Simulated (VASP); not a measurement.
# ScAg3 (Fm-3m) in VASP: notebook

The runs below take ScAg3 through single point, with PBEsol+D4.

Everything below comes from runs of VASP 6.6.1. Logs are shortened: lines on timing, memory, paths and dates and some standing lists are left out, and cuts for length are marked.

## (1) Starting point

The structure is cubic, space group Fm-3m (No. 225). Conventional cell: a = 6.640 Å, b = 6.640 Å, c = 6.640 Å, α = 90.00°, β = 90.00°, γ = 90.00°. Sc (site symmetry m-3m) has 8 Ag at 2.88 Å as nearest neighbours. Around Ag (site symmetry -43m) lie 4 Sc at 2.88 Å and 4 Ag at 2.88 Å. Ag (site symmetry m-3m) has 8 Ag at 2.88 Å as nearest neighbours.

The cell comes from a database or a generator and needn't be the stable form of this composition.

## (2) Single point, PBEsol+D4

The input, INCAR:

```
SYSTEM = ScAg3
PREC     = Accurate       ! precision mode
ENCUT    = 520            ! plane-wave cutoff, eV
EDIFF    = 1E-6           ! SCF threshold, eV
ISMEAR   = 1              ! smearing method
SIGMA    = 0.01           ! smearing width, eV
LREAL    = .False.        ! projectors in reciprocal space
LASPH    = .True.         ! aspherical terms in the spheres
NELM     = 60             ! most SCF steps
ALGO     = Normal         ! electronic algorithm
ISIF     = 2              ! what is computed and relaxed
LWAVE    = .False.        ! write WAVECAR
LCHARG   = .False.        ! write CHGCAR
GGA      = PS             ! functional
IVDW     = 13             ! dispersion correction
NBANDS   = 30             ! bands
```

The input, KPOINTS:

```
regular mesh
0
Gamma
  6 6 6
  0 0 0
```

The input, POSCAR:

```
ScAg3
1.0
    0.0000000000      3.3198771300      3.3198771300
    3.3198771300      0.0000000000      3.3198771300
    3.3198771300      3.3198771300      0.0000000000
Sc Ag
1 3
Direct
    0.0000000000      0.0000000000      0.0000000000
    0.2500000000      0.2500000000      0.2500000000
    0.7500000000      0.7500000000      0.7500000000
    0.5000000000      0.5000000000      0.5000000000
```

Potentials or basis: VASP PAW PBE potentials, release 64 (Sc_sv, Ag).

The run is started by

```console
$ cat potpaw_PBE.64/Sc_sv/POTCAR potpaw_PBE.64/Ag/POTCAR > POTCAR
$ mpirun -np 1 vasp_std > vasp.out
```

OUTCAR:

```text
SYSTEM = ScAg3
   PREC = Accurate
   ENCUT = 520
   EDIFF = 1E-6
   ISMEAR = 1
   LREAL = .False.
   LASPH = .True.
   NELM = 60
   ISIF = 2
   GGA = PS
   IVDW = 13

 ion  position               nearest neighbor table
   1  0.000  0.000  0.000-   3 2.88   3 2.88   3 2.88   2 2.88   3 2.88   2 2.88   2 2.88   2 2.88
                             4 3.32   4 3.32   4 3.32   4 3.32   4 3.32   4 3.32
   2  0.250  0.250  0.250-   1 2.88   1 2.88   1 2.88   1 2.88   4 2.88   4 2.88   4 2.88   4 2.88
                             3 3.32   3 3.32   3 3.32   3 3.32   3 3.32   3 3.32
   3  0.750  0.750  0.750-   4 2.88   4 2.88   4 2.88   1 2.88   4 2.88   1 2.88   1 2.88   1 2.88
                             2 3.32   2 3.32   2 3.32   2 3.32   2 3.32   2 3.32
   4  0.500  0.500  0.500-   2 2.88   2 2.88   2 2.88   2 2.88   3 2.88   3 2.88   3 2.88   3 2.88
                             1 3.32   1 3.32   1 3.32   1 3.32   1 3.32   1 3.32

  LATTYP: Found a face centered cubic cell.
 ALAT       =     6.6397542600

  Lattice vectors:

 A1 = (   0.0000000000,   3.3198771300,   3.3198771300)
 A2 = (   3.3198771300,   0.0000000000,   3.3198771300)
 A3 = (   3.3198771300,   3.3198771300,   0.0000000000)

Analysis of symmetry for initial positions (statically):
=====================================================================
 Subroutine PRICEL returns:
 Original cell was already a primitive cell.

 Routine SETGRP: Setting up the symmetry group for a
 face centered cubic supercell.

 Subroutine GETGRP returns: Found 48 space group operations
 (whereof 48 operations were pure point group operations)
 out of a pool of 48 trial point group operations.

The static configuration has the point symmetry O_h .

Analysis of symmetry for dynamics (positions and initial velocities):
=====================================================================
 Subroutine PRICEL returns:
 Original cell was already a primitive cell.

 Routine SETGRP: Setting up the symmetry group for a
 face centered cubic supercell.

 Subroutine GETGRP returns: Found 48 space group operations
 (whereof 48 operations were pure point group operations)
 out of a pool of 48 trial point group operations.

The dynamic configuration has the point symmetry O_h .

 Subroutine INISYM returns: Found 48 space group operations
 (whereof 48 operations are pure point group operations),
 and found     1 'primitive' translations

----------------------------------------------------------------------------------------

                                     Primitive cell

  volume of cell :      73.1806

  direct lattice vectors                    reciprocal lattice vectors
     0.000000000  3.319877130  3.319877130    -0.150607983  0.150607983  0.150607983
     3.319877130  0.000000000  3.319877130     0.150607983 -0.150607983  0.150607983
     3.319877130  3.319877130  0.000000000     0.150607983  0.150607983 -0.150607983

  length of vectors
     4.695015263  4.695015263  4.695015263     0.260860679  0.260860679  0.260860679

  position of ions in fractional coordinates (direct lattice)
     0.000000000  0.000000000  0.000000000
     0.250000000  0.250000000  0.250000000
     0.750000000  0.750000000  0.750000000
     0.500000000  0.500000000  0.500000000

  ion indices of the primitive-cell ions
   primitive index   ion index
                 1           1
                 2           2
                 3           3
                 4           4

----------------------------------------------------------------------------------------

 KPOINTS: regular mesh

Automatic generation of k-mesh.
 Grid dimensions read from file:
 generate k-points for:    6    6    6

 Generating k-lattice:

  Cartesian coordinates                     Fractional coordinates (reciprocal lattice)
    -0.025101331  0.025101331  0.025101331     0.166666667  0.000000000  0.000000000
     0.025101331 -0.025101331  0.025101331     0.000000000  0.166666667  0.000000000
     0.025101331  0.025101331 -0.025101331     0.000000000  0.000000000  0.166666667

  Length of vectors
     0.043476780  0.043476780  0.043476780

  Shift w.r.t. Gamma in fractional coordinates (k-lattice)
     0.000000000  0.000000000  0.000000000

 Subroutine IBZKPT returns following result:
 ===========================================

 Found     16 irreducible k-points:

 Following reciprocal coordinates:
            Coordinates               Weight
  0.000000  0.000000  0.000000      1.000000
  0.166667  0.000000  0.000000      8.000000
  0.333333  0.000000  0.000000      8.000000
  0.500000  0.000000  0.000000      4.000000
  0.166667  0.166667  0.000000      6.000000
  0.333333  0.166667  0.000000     24.000000
[... 8 lines left out ...]
 -0.333333  0.333333  0.166667     24.000000
 -0.333333  0.500000  0.166667     12.000000
   k-points           NKPTS =     16   k-points in BZ     NKDIM =     16   number of bands    NBANDS=     30
   number of dos      NEDOS =    301   number of ions     NIONS =      4
   total plane-waves  NPLWV =  46656
   dimension x,y,z NGX =    36 NGY =   36 NGZ =   36
   dimension x,y,z NGXF=    72 NGYF=   72 NGZF=   72
   ions per type =               1   3
   NGX,Y,Z   is equivalent  to a cutoff of  12.75, 12.75, 12.75 a.u.
   NGXF,Y,Z  is equivalent  to a cutoff of  25.49, 25.49, 25.49 a.u.
 SYSTEM =  ScAg3
   PREC   = accura    normal or accurate (medium, high low for compatibility)
   ISTART =      0    job   : 0-new  1-cont  2-samecut
   ICHARG =      2    charge: 1-file 2-atom 10-const
   ISPIN  =      1    spin polarized calculation?
   LNONCOLLINEAR =      F non collinear calculations
   LSORBIT =      F    spin-orbit coupling
   LASPH  =      T    aspherical Exc in radial PAW
   ENCUT  =  520.0 eV  38.22 Ry    6.18 a.u.   8.73  8.73  8.73*2*pi/ulx,y,z
   NELM   =     60;   NELMIN=  2; NELMDL= -5     # of ELM steps
   EDIFF  = 0.1E-05   stopping-criterion for ELM
   LREAL  =      F    real-space projection
   EDIFFG = 0.1E-04   stopping-criterion for IOM
   NSW    =      0    number of steps for IOM
   IBRION =     -1    ionic relax: 0-MD 1-quasi-New 2-CG
   NFREE  =      0    steps in history (QN), initial steepest desc. (CG)
   ISIF   =      2    stress and relaxation
   ISYM   =      2    0-nonsym 1-usesym 2-fastsym
   POTIM  = 0.5000    time-step for ionic-motion
   TEBEG  =    0.0;   TEEND  =   0.0 temperature during run
   PSTRESS=    0.0 pullay stress
   NELECT =      44.0000    total number of electrons
   NUPDOWN=      -1.0000    fix difference up-down
   EMIN   =  10.00;   EMAX   =-10.00  energy-range for DOS
   EFERMI =   0.00;   METHOD = LEGACY
   ISMEAR =     1;   SIGMA  =   0.01  broadening in eV -4-tet -1-fermi 0-gaus
   EFERMI_NEDOS =   21; number of points for ismear=-14 and -15
   IALGO  =     38    algorithm
   IMIX   =      4    mixing-type and parameters
     AMIX     =   0.40;   BMIX     =  1.00
     AMIX_MAG =   1.60;   BMIX_MAG =  1.00
  volume/ion in A,a.u.               =      18.30       123.46
  Fermi-wavevector in a.u.,A,eV,Ry     =   1.381742  2.611114 25.976403  1.909212
  Thomas-Fermi vector in A             =   2.506498
   LORBIT       =      0    0 simple, 1 ext, 2 COOP (PROOUT), +10 PAW based schemes
   GGA     = PS    functional components
   LHFCALC =     F    Hartree Fock is set to
   AEXX    =    0.0000 exact exchange contribution
   IVDW    =    13    specifies the selected vdW correction
   LEPSILON=     F    determine dielectric tensor
   LRPA    =     F    only Hartree local field effects (RPA)
 non-spin polarized calculation
 Methfessel and Paxton  Order N= 1 SIGMA  =   0.01
  energy-cutoff  :      520.00
  volume of cell :       73.18
 maximum number of plane-waves:      1994
   NGX = 17   NGY = 17   NGZ = 17

 number of electron      44.0000015 magnetization

 Free energy of the ion-electron system (eV)
  ---------------------------------------------------
  ext. energy  EPLUGINS =         0.00000000
  ---------------------------------------------------
  free energy    TOTEN  =       -17.31158128 eV

  energy without entropy =      -17.31143009  energy(sigma->0) =      -17.31153088

 E-fermi :   7.2900     XC(G=0): -11.8389

 val. band max:        7.2690670732   @ k =   0.3333   0.3333   0.0000
 cond. band min:       7.2943706932   @ k =   0.5000   0.3333   0.0000
 fundamental gap:      0.0253036200
 Fermi energy:         7.2899802753

 k-point     1 :       0.0000    0.0000    0.0000
  band No.  band energies     occupation
      1     -42.6303      2.00000
      2     -21.3420      2.00000
      3     -21.3420      2.00000
      4     -21.3420      2.00000
      5      -0.1128      2.00000
      6       1.2010      2.00000
[... 22 lines left out ...]
     29      13.0358      0.00000
     30      14.0336      0.00000

 k-point     2 :       0.1667    0.0000    0.0000
  band No.  band energies     occupation
      1     -42.6302      2.00000
      2     -21.3438      2.00000
      3     -21.3422      2.00000
      4     -21.3422      2.00000
      5       0.2125      2.00000
      6       1.3264      2.00000
[... 22 lines left out ...]
     29      13.0115      0.00000
     30      13.5493      0.00000

 k-point     3 :       0.3333    0.0000    0.0000
  band No.  band energies     occupation
      1     -42.6300      2.00000
      2     -21.3473      2.00000
      3     -21.3425      2.00000
      4     -21.3425      2.00000
      5       1.0459      2.00000
      6       1.6417      2.00000
[... 22 lines left out ...]
     29      12.5641      0.00000
     30      13.4127      0.00000

 k-point     4 :       0.5000    0.0000    0.0000
  band No.  band energies     occupation
      1     -42.6299      2.00000
      2     -21.3490      2.00000
      3     -21.3426      2.00000
      4     -21.3426      2.00000
      5       1.6718      2.00000
      6       1.8151      2.00000
[... 352 lines left out ...]
     29      13.6175      0.00000
     30      13.7277      0.00000

 k-point    15 :      -0.3333    0.3333    0.1667
  band No.  band energies     occupation
      1     -42.6298      2.00000
      2     -21.3471      2.00000
      3     -21.3454      2.00000
      4     -21.3431      2.00000
      5       1.4654      2.00000
      6       1.5114      2.00000
[... 22 lines left out ...]
     29      13.5141      0.00000
     30      14.4870      0.00000

 k-point    16 :      -0.3333    0.5000    0.1667
  band No.  band energies     occupation
      1     -42.6297      2.00000
      2     -21.3479      2.00000
      3     -21.3447      2.00000
      4     -21.3434      2.00000
      5       1.3066      2.00000
      6       1.3498      2.00000
[... 22 lines left out ...]
     29      13.7356      0.00000
     30      13.7779      0.00000

------------------------ aborting loop because EDIFF is reached ----------------------------------------

  DFT-D4 for vdW energy calculation

  Edisp (eV):   -1.11742

  FORCE on cell =-STRESS in cart. coord.  units (eV):
  Direction    XX          YY          ZZ          XY          YZ          ZX
  --------------------------------------------------------------------------------------
  -------------------------------------------------------------------------------------
  Total      -2.49677    -2.49677    -2.49677    -0.00000    -0.00000     0.00000
  in kB     -54.66298   -54.66298   -54.66298    -0.00000    -0.00000     0.00000
  external pressure =      -54.66 kB  Pullay stress =        0.00 kB

 VOLUME and BASIS-vectors are now :
 -----------------------------------------------------------------------------
  energy-cutoff  :      520.00
  volume of cell :       73.18
      direct lattice vectors                 reciprocal lattice vectors
     0.000000000  3.319877130  3.319877130    -0.150607983  0.150607983  0.150607983
     3.319877130  0.000000000  3.319877130     0.150607983 -0.150607983  0.150607983
     3.319877130  3.319877130  0.000000000     0.150607983  0.150607983 -0.150607983

 POSITION                                       TOTAL-FORCE (eV/Angst)
 -----------------------------------------------------------------------------------
      0.00000      0.00000      0.00000        -0.000000      0.000000     -0.000000
      1.65994      1.65994      1.65994        -0.000000     -0.000000     -0.000000
      4.97982      4.97982      4.97982         0.000000      0.000000      0.000000
      3.31988      3.31988      3.31988        -0.000000      0.000000     -0.000000
 -----------------------------------------------------------------------------------
    total drift:                                0.000000      0.000000      0.000000

  FREE ENERGIE OF THE ION-ELECTRON SYSTEM (eV)
  ---------------------------------------------------
  free  energy   TOTEN  =       -18.4289989220 eV

  energy  without entropy=      -18.4288477381  energy(sigma->0) =      -18.42894853
```

Run time: 33 s. Hardware: 1 thread of AMD EPYC 7R13 (Zen 3), shared host; peak memory 0.18 GiB.

Results:

- Free energy: -18.4290 eV
- Pressure: -5.5 GPa
- Band gap on the k mesh: none (metal or under the smearing width)
- Dispersion energy per atom: -0.279 eV

Levels at points of the mesh, in eV from the Fermi level:
| k point | band 18 | band 19 | band 20 | band 21 | band 22 | band 23 | band 24 | band 25 | band 26 | band 27 |
| --- | --- | --- | --- | --- | --- | --- | --- | --- | --- | --- |
| (0.00, 0.00, 0.00) | -3.90 | -3.79 | -3.79 | 0.61 | 0.61 | 0.61 | 1.98 | 1.98 | 4.59 | 5.75 |
| (0.50, 0.00, 0.00) | -3.91 | -3.61 | -3.61 | -2.72 | 0.32 | 0.32 | 1.69 | 1.73 | 1.73 | 4.61 |
| (0.50, 0.50, 0.00) | -3.64 | -3.64 | -2.69 | -2.26 | -0.15 | -0.08 | -0.08 | 1.72 | 1.81 | 1.81 |

Caveat: the PAW data sets were made with another functional, which shifts forces and pressure a little; pairwise dispersion overbinds metals, which lowers pressure and volume.

(Continued in part 2 of 2.)
